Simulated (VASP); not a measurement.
# Si10WN16 (a cell with a defect) in VASP: notebook, part 3 of 3

VASP 6.6.1. Earlier steps stand in the parts before.

**7. Single point, LDA**

INCAR reads:

```
PREC     = Accurate       # precision mode
ENCUT    = 520            # plane-wave cutoff, eV
EDIFF    = 1E-6           # SCF threshold, eV
ISMEAR   = -1             # smearing method
SIGMA    = 0.01           # smearing width, eV
LREAL    = False          # projectors in reciprocal space
LASPH    = True           # aspherical terms in the spheres
NELM     = 120            # most SCF steps
ALGO     = Normal         # electronic algorithm
ISIF     = 2              # what is computed and relaxed
LWAVE    = False          # write WAVECAR
LCHARG   = False          # write CHGCAR
NBANDS   = 86             # bands
NELECT   = 136.0        
GGA_COMPAT= False
```

KPOINTS reads:

```
Automatic mesh
0
Gamma
  1 1 1
  0.25 0.25 0.25
```

POSCAR reads:

```
Si10WN16
1.0
    7.6633883346      0.0000000000      0.0000000000
   -3.8316941673      6.6366889768      0.0000000000
    0.0000000000      0.0000000000      5.8522779955
Si W N
10 1 16
Direct
    0.2299094914      0.8219446704      0.3903131326
    0.8344144674      0.6030707209      0.1254133816
    0.1695676670      0.4062364294      0.3761453689
    0.5911933748      0.7667935525      0.3753076467
    0.7714601271      0.1725578223      0.1246123579
    0.2302054864      0.8220917824      0.8583549965
    0.8178754561      0.5848983869      0.6259860787
    0.1692403058      0.4065320970      0.8707365571
    0.5908415486      0.7663822162      0.8719665540
    0.7574977097      0.1798449461      0.6255287289
    0.4010259745      0.2308597207      0.1251689168
    0.3327920733      0.6629263204      0.3700350775
    0.6881487959      0.3438295428      0.1290515373
    0.9680153002      0.6769484674      0.3761229405
    0.2922484237      0.9464636468      0.1245186146
    0.6675680614      0.6970423342      0.1236810302
    0.3178994178      0.3019010793      0.3718010984
    0.0274030578      0.3355305727      0.1234732499
    0.7018206307      0.0284331275      0.3727800463
    0.3326060048      0.6630283357      0.8759994651
    0.6766570065      0.3401086224      0.6307240073
    0.9684748635      0.6784941458      0.8751505782
    0.3023841332      0.9575209152      0.6243367405
    0.6715745340      0.7047777979      0.6236325074
    0.3174468595      0.3024736053      0.8787399494
    0.0264767165      0.3255112596      0.6233196256
    0.7012852884      0.0278344014      0.8763825578
```

Potentials or basis: VASP PAW LDA potentials, release 64 (Si, W_sv, N).

Command:

```sh
$ cat potpaw_LDA.64/Si/POTCAR potpaw_LDA.64/W_sv/POTCAR potpaw_LDA.64/N/POTCAR > POTCAR
$ mpirun -np 1 vasp_std > vasp.out
```

OUTCAR:

```text
PREC = Accurate
   ENCUT = 520
   EDIFF = 1E-6
   ISMEAR = -1
   LREAL = False
   LASPH = True
   NELM = 120
   ISIF = 2
   NELECT = 136.0

 ion  position               nearest neighbor table
   1  0.230  0.822  0.390-  23 1.64  14 1.74  12 1.76  15 1.76   6 2.74   3 2.98   4 3.00   2 3.05
                             7 3.07   6 3.11  11 3.14
   2  0.834  0.603  0.125-  22 1.71  14 1.72  13 1.73  16 1.75   7 2.93   7 2.93   1 3.05   6 3.06
                             4 3.09   5 3.09   9 3.10  11 3.11
   3  0.170  0.406  0.376-  17 1.69  12 1.72  26 1.73  18 1.75   8 2.89   8 2.96   1 2.98   4 3.02
                             5 3.04  11 3.08  10 3.10
   4  0.591  0.767  0.375-  12 1.73  24 1.73  19 1.74  16 1.76   9 2.91   9 2.95   1 3.00   3 3.02
[... 760 lines left out ...]
  in kB      153.2255324    127.1246681     64.4631048     -4.8269825      0.0486290     -0.2891755
  external PRESSURE =     114.9377684 kB  Pullay stress =       0.0000000 kB

 VOLUME and BASIS-vectors are now :
 -----------------------------------------------------------------------------
  energy-cutoff  :      520.00
  volume of cell :      297.64
      direct lattice vectors                 reciprocal lattice vectors
     7.663388335  0.000000000  0.000000000     0.130490581  0.075338772  0.000000000
    -3.831694167  6.636688977  0.000000000     0.000000000  0.150677545  0.000000000
     0.000000000  0.000000000  5.852277995     0.000000000  0.000000000  0.170873633

 POSITION                                       TOTAL-FORCE (eV/Angst)
 -----------------------------------------------------------------------------------
     -1.38755      5.45499      2.28422         0.005539     -0.043321     -0.042746
      4.08366      4.00239      0.73395        -0.011380     -0.084945      0.006300
     -0.25711      2.69606      2.20131         0.032123      0.055041      0.040987
      1.59243      5.08897      2.19640        -0.008144     -0.074878      0.011000
      5.25081      1.14521      0.72927         0.071197      0.062561      0.012925
     -1.38585      5.45597      5.02333        -0.046058      0.014912      0.088230
[... 19 lines left out ...]
     -1.04436      2.16032      3.64784        -0.088738      0.008133      0.030047
      5.26757      0.18473      5.12883        -0.034505      0.117475      0.056538
 -----------------------------------------------------------------------------------
    total drift:                                0.000220     -0.000192      0.000255

  FREE ENERGIE OF THE ION-ELECTRON SYSTEM (eV)
  ---------------------------------------------------
  free  energy   TOTEN  =      -231.6722509673 eV

  energy  without entropy=     -231.6722509673  energy(sigma->0) =     -231.67225097
```

It used 290 s of CPU time on 1 thread of Intel Xeon 8481C (shared host).

What came out:

* Free energy: -231.6723 eV
* Largest force: 0.366 eV/Å

Forces in eV/Å, atoms in the order of the input:
```
Si   0.006 -0.043 -0.043
Si  -0.011 -0.085  0.006
Si   0.032  0.055  0.041
Si  -0.008 -0.075  0.011
Si   0.071  0.063  0.013
Si  -0.046  0.015  0.088
Si  -0.062 -0.076 -0.028
Si   0.057  0.030 -0.024
Si   0.018 -0.085  0.018
Si   0.012  0.097 -0.070
W    0.128 -0.036 -0.126
N   -0.058  0.022  0.086
N   -0.071  0.171 -0.081
N    0.095  0.005 -0.030
N   -0.077 -0.112  0.005
N   -0.049  0.019  0.048
N   -0.157  0.134 -0.120
N   -0.049 -0.104  0.023
N   -0.058  0.080  0.001
N   -0.037  0.007 -0.022
N    0.327  0.112 -0.062
N    0.099 -0.057 -0.021
N    0.087 -0.355 -0.022
N   -0.091 -0.004  0.042
N   -0.032  0.096  0.180
N   -0.089  0.008  0.030
N   -0.035  0.117  0.057
```

Levels at points of the mesh, in eV from the Fermi level:
```
           k point  band 65  band 66  band 67  band 68  band 69  band 70  band 71  band 72
(0.25, 0.25, 0.25)    -1.31    -0.62    -0.53    -0.32     2.34     2.58     3.62     3.81
```

Caveat: the cell carries a net charge on a neutralising background, which shifts energy and pressure; the cell is charged against a uniform background, so pressure and absolute levels hang on convention; spin-orbit coupling is left out, which moves the levels of the heavy elements.
